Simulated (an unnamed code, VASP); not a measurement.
# TiO2 (Rutile): VASP beside the unnamed code, part 2 of 3

Aim: how closely do two programs agree when they are given the same cell, functional and k mesh? The cell is taken from a series of runs on this material, whose earlier steps may have relaxed, scaled, displaced or heated it; both programs get it as it stands.

VASP 6.6.1 and the unnamed code.

So far: Set-up; VASP: zone-centre phonons, LDA.

**2. VASP: zone-centre phonons, LDA (continued)**

Level of this step: LDA, no spin polarisation; plane waves and PAW (Ti_sv, O) (VASP).

From OUTCAR (step 2):

```text
ion  position               nearest neighbor table
   1  0.000  0.000  0.000-   4 1.92   6 1.92   4 1.92   6 1.92   5 1.93   3 1.93
   2  0.500  0.500  0.500-   3 1.92   5 1.92   3 1.92   5 1.92   4 1.93   6 1.93
   3  0.303  0.303  0.000-   2 1.92   2 1.92   1 1.93
   4  0.197  0.803  0.500-   1 1.92   1 1.92   2 1.93
   5  0.697  0.697  0.000-   2 1.92   2 1.92   1 1.93
   6  0.803  0.197  0.500-   1 1.92   1 1.92   2 1.93

  LATTYP: Found a simple tetragonal cell.
 ALAT       =     4.4940157396
 C/A-ratio  =     0.6452031345

 Subroutine GETGRP returns: Found 16 space group operations
 (whereof  8 operations were pure point group operations)

The static configuration has the point symmetry D_2h.
 The point group associated with its full space group is D_4h.

 Found     70 irreducible k-points:

   k-points           NKPTS =     70   k-points in BZ     NKDIM =     70   number of bands    NBANDS=     30

   dimension x,y,z NGX =    36 NGY =   36 NGZ =   24
   dimension x,y,z NGXF=    72 NGYF=   72 NGZF=   48

   ENCUT  =  600.0 eV  44.10 Ry    6.64 a.u.   8.98  8.98  5.79*2*pi/ulx,y,z

   NELECT =      48.0000    total number of electrons

 k-points in reciprocal lattice and weights: Automatic mesh
   0.00000000  0.00000000  0.00000000       0.002
   0.16666667  0.00000000  0.00000000       0.009
   0.33333333  0.00000000  0.00000000       0.009
   0.50000000  0.00000000  0.00000000       0.005
   0.16666667  0.16666667  0.00000000       0.009
   0.33333333  0.16666667  0.00000000       0.019
   0.50000000  0.16666667  0.00000000       0.009
   0.33333333  0.33333333  0.00000000       0.009
   0.50000000  0.33333333  0.00000000       0.009
[...]
0.50000000  0.33333333  0.50000000       0.009
   0.50000000  0.50000000  0.50000000       0.002

 average (electrostatic) potential at core
       1 -75.4235       2 -75.4235       3 -69.8561       4 -69.8561       5 -69.8561
       6 -69.8561

 Eigenvectors and eigenvalues of the dynamical matrix
 ----------------------------------------------------

   1 f  =   25.741992 THz   161.741709 2PiTHz  858.660442 cm-1   106.460279 meV
             X         Y         Z           dx          dy          dz
      0.000000  0.000000  0.000000    -0.000000    0.000000   -0.000000
      2.247008  2.247008  1.449777     0.000000    0.000000   -0.000000
      1.361936  1.361936  0.000000    -0.353553   -0.353553    0.000000
      0.885072  3.608944  1.449777    -0.353553    0.353553   -0.000000
      3.132080  3.132080  0.000000     0.353553    0.353553   -0.000000
      3.608944  0.885072  1.449777     0.353553   -0.353553   -0.000000

   2 f  =   19.477041 THz   122.377855 2PiTHz  649.684140 cm-1    80.550531 meV
             X         Y         Z           dx          dy          dz
      0.000000  0.000000  0.000000    -0.000000    0.000000   -0.000000
      2.247008  2.247008  1.449777    -0.000000   -0.000000    0.000000
      1.361936  1.361936  0.000000     0.353553    0.353553   -0.000000
      0.885072  3.608944  1.449777    -0.353553    0.353553   -0.000000
      3.132080  3.132080  0.000000    -0.353553   -0.353553    0.000000
      3.608944  0.885072  1.449777     0.353553   -0.353553   -0.000000

   3 f  =   15.255689 THz    95.854323 2PiTHz  508.875021 cm-1    63.092433 meV
             X         Y         Z           dx          dy          dz
      0.000000  0.000000  0.000000    -0.191570   -0.196531   -0.000000
      2.247008  2.247008  1.449777     0.380383    0.382906    0.000000
      1.361936  1.361936  0.000000    -0.349234   -0.351684   -0.000000
      0.885072  3.608944  1.449777     0.186173    0.190729   -0.000000
      3.132080  3.132080  0.000000    -0.349234   -0.351684    0.000000
      3.608944  0.885072  1.449777     0.186173    0.190729    0.000000

   4 f  =   15.255689 THz    95.854323 2PiTHz  508.875021 cm-1    63.092433 meV
             X         Y         Z           dx          dy          dz
      0.000000  0.000000  0.000000    -0.382906    0.380383    0.000000
      2.247008  2.247008  1.449777     0.196531   -0.191570   -0.000000
      1.361936  1.361936  0.000000    -0.190729    0.186173    0.000000
      0.885072  3.608944  1.449777     0.351684   -0.349234   -0.000000
      3.132080  3.132080  0.000000    -0.190729    0.186173   -0.000000
      3.608944  0.885072  1.449777     0.351684   -0.349234   -0.000000

   5 f  =   14.705772 THz    92.399089 2PiTHz  490.531746 cm-1    60.818158 meV
             X         Y         Z           dx          dy          dz
      0.000000  0.000000  0.000000    -0.000000   -0.000000    0.000000
      2.247008  2.247008  1.449777     0.000000    0.000000    0.000000
      1.361936  1.361936  0.000000    -0.000000   -0.000000    0.707104
      0.885072  3.608944  1.449777    -0.000000    0.000000    0.002069
      3.132080  3.132080  0.000000    -0.000000   -0.000000   -0.707104
      3.608944  0.885072  1.449777     0.000000    0.000000   -0.002069

   6 f  =   14.705772 THz    92.399089 2PiTHz  490.531746 cm-1    60.818158 meV
             X         Y         Z           dx          dy          dz
      0.000000  0.000000  0.000000     0.000000    0.000000   -0.000000
      2.247008  2.247008  1.449777    -0.000000   -0.000000    0.000000
      1.361936  1.361936  0.000000     0.000000    0.000000    0.002069
      0.885072  3.608944  1.449777    -0.000000   -0.000000   -0.707104
      3.132080  3.132080  0.000000     0.000000    0.000000   -0.002069
      3.608944  0.885072  1.449777     0.000000    0.000000    0.707104

   7 f  =   12.929056 THz    81.235653 2PiTHz  431.266878 cm-1    53.470254 meV
             X         Y         Z           dx          dy          dz
      0.000000  0.000000  0.000000     0.000000   -0.000000    0.148540
      2.247008  2.247008  1.449777    -0.000000    0.000000   -0.148540
      1.361936  1.361936  0.000000    -0.000000    0.000000    0.488844
      0.885072  3.608944  1.449777     0.000000   -0.000000   -0.488844
      3.132080  3.132080  0.000000     0.000000   -0.000000    0.488844
      3.608944  0.885072  1.449777     0.000000    0.000000   -0.488844

   8 f  =   12.661305 THz    79.553326 2PiTHz  422.335679 cm-1    52.362927 meV
             X         Y         Z           dx          dy          dz
      0.000000  0.000000  0.000000     0.000000    0.000000   -0.000000
      2.247008  2.247008  1.449777    -0.000000   -0.000000   -0.000000
      1.361936  1.361936  0.000000     0.353553   -0.353553    0.000000
      0.885072  3.608944  1.449777     0.353553    0.353553   -0.000000
      3.132080  3.132080  0.000000    -0.353553    0.353553    0.000000
      3.608944  0.885072  1.449777    -0.353553   -0.353553   -0.000000

   9 f  =   12.507710 THz    78.588261 2PiTHz  417.212306 cm-1    51.727710 meV
             X         Y         Z           dx          dy          dz
      0.000000  0.000000  0.000000    -0.455565    0.307196    0.000000
      2.247008  2.247008  1.449777     0.480600   -0.343228   -0.000000
      1.361936  1.361936  0.000000     0.231327   -0.152637   -0.000000
      0.885072  3.608944  1.449777    -0.253040    0.183889   -0.000000
      3.132080  3.132080  0.000000     0.231327   -0.152637    0.000000
      3.608944  0.885072  1.449777    -0.253040    0.183889   -0.000000

  10 f  =   12.507710 THz    78.588261 2PiTHz  417.212306 cm-1    51.727710 meV
             X         Y         Z           dx          dy          dz
      0.000000  0.000000  0.000000     0.343228    0.480600    0.000000
      2.247008  2.247008  1.449777    -0.307196   -0.455565    0.000000
      1.361936  1.361936  0.000000    -0.183889   -0.253040    0.000000
      0.885072  3.608944  1.449777     0.152637    0.231327    0.000000
      3.132080  3.132080  0.000000    -0.183889   -0.253040   -0.000000
      3.608944  0.885072  1.449777     0.152637    0.231327   -0.000000

  11 f  =    6.258660 THz    39.324322 2PiTHz  208.766436 cm-1    25.883728 meV
             X         Y         Z           dx          dy          dz
      0.000000  0.000000  0.000000     0.000000   -0.000000    0.448272
      2.247008  2.247008  1.449777     0.000000   -0.000000    0.448272
      1.361936  1.361936  0.000000    -0.000000    0.000000   -0.386686
      0.885072  3.608944  1.449777    -0.000000    0.000000   -0.386686
      3.132080  3.132080  0.000000    -0.000000    0.000000   -0.386686
      3.608944  0.885072  1.449777    -0.000000    0.000000   -0.386686

  12 f  =    5.269232 THz    33.107561 2PiTHz  175.762660 cm-1    21.791783 meV
             X         Y         Z           dx          dy          dz
      0.000000  0.000000  0.000000     0.015275    0.401837    0.000000
      2.247008  2.247008  1.449777    -0.175369    0.438171    0.000000
      1.361936  1.361936  0.000000     0.200179   -0.387344   -0.000000
      0.885072  3.608944  1.449777    -0.062060   -0.337365   -0.000000
      3.132080  3.132080  0.000000     0.200179   -0.387344   -0.000000
      3.608944  0.885072  1.449777    -0.062060   -0.337365   -0.000000

  13 f  =    5.269232 THz    33.107561 2PiTHz  175.762660 cm-1    21.791783 meV
             X         Y         Z           dx          dy          dz
      0.000000  0.000000  0.000000    -0.438171   -0.175369   -0.000000
      2.247008  2.247008  1.449777    -0.401837    0.015275    0.000000
      1.361936  1.361936  0.000000     0.337365   -0.062060   -0.000000
      0.885072  3.608944  1.449777     0.387344    0.200179   -0.000000
      3.132080  3.132080  0.000000     0.337365   -0.062060   -0.000000
      3.608944  0.885072  1.449777     0.387344    0.200179   -0.000000
    [... 43 further lines ...]
      3.132080  3.132080  0.000000     0.000000    0.000000    0.316976
      3.608944  0.885072  1.449777     0.000000    0.000000    0.316976

 MACROSCOPIC STATIC DIELECTRIC TENSOR IONIC CONTRIBUTION
 ------------------------------------------------------
          92.272659    -0.000000    -0.000000
          -0.000000    92.272659     0.000000
          -0.000000     0.000000   115.389764
 ------------------------------------------------------

 ELASTIC MODULI CONTR FROM IONIC RELAXATION (kBar)
 Direction    XX          YY          ZZ          XY          YZ          ZX
 --------------------------------------------------------------------------------
 XX        -686.3173    611.5583   -102.4481      0.0000      0.0000      0.0000
 YY         611.5583   -686.3173   -102.4481     -0.0000     -0.0000     -0.0000
 ZZ        -102.4481   -102.4481   -280.7852      0.0000     -0.0000     -0.0000
 XY           0.0000     -0.0000      0.0000    -30.9182      0.0000      0.0000
 YZ           0.0000     -0.0000     -0.0000      0.0000   -484.0148     -0.0000
 ZX           0.0000     -0.0000     -0.0000      0.0000     -0.0000   -357.7136
 --------------------------------------------------------------------------------

 PIEZOELECTRIC TENSOR IONIC CONTR  for field in x, y, z        (C/m^2)
          XX          YY          ZZ          XY          YZ          ZX
  --------------------------------------------------------------------------------
  x     0.00000    -0.00000    -0.00000     0.00000     0.00000     0.00000
  y     0.00000    -0.00000    -0.00000     0.00000     0.00000     0.00000
  z     0.00000    -0.00000     0.00000    -0.00000     0.00000     0.00000
```

This run has no spin polarisation, so a moment on Ti, if there is one, isn't seen.

[end of part 2 of 3]

[Lines on the potential files, build, host, timing and source positions are cut from VASP's logs without a mark.]

[Logs are printed without paths, hosts, clocks, repeated set-up lines and the standing remarks that a program may print on its own settings, such as how far it seeks lower states.]

[Hosts, paths, dates, database ids (printed as entryN), source tags and the programs' standing remarks are cut or masked in the printed files.]

[VASP runs that did not converge can be left out without a line of their own.]
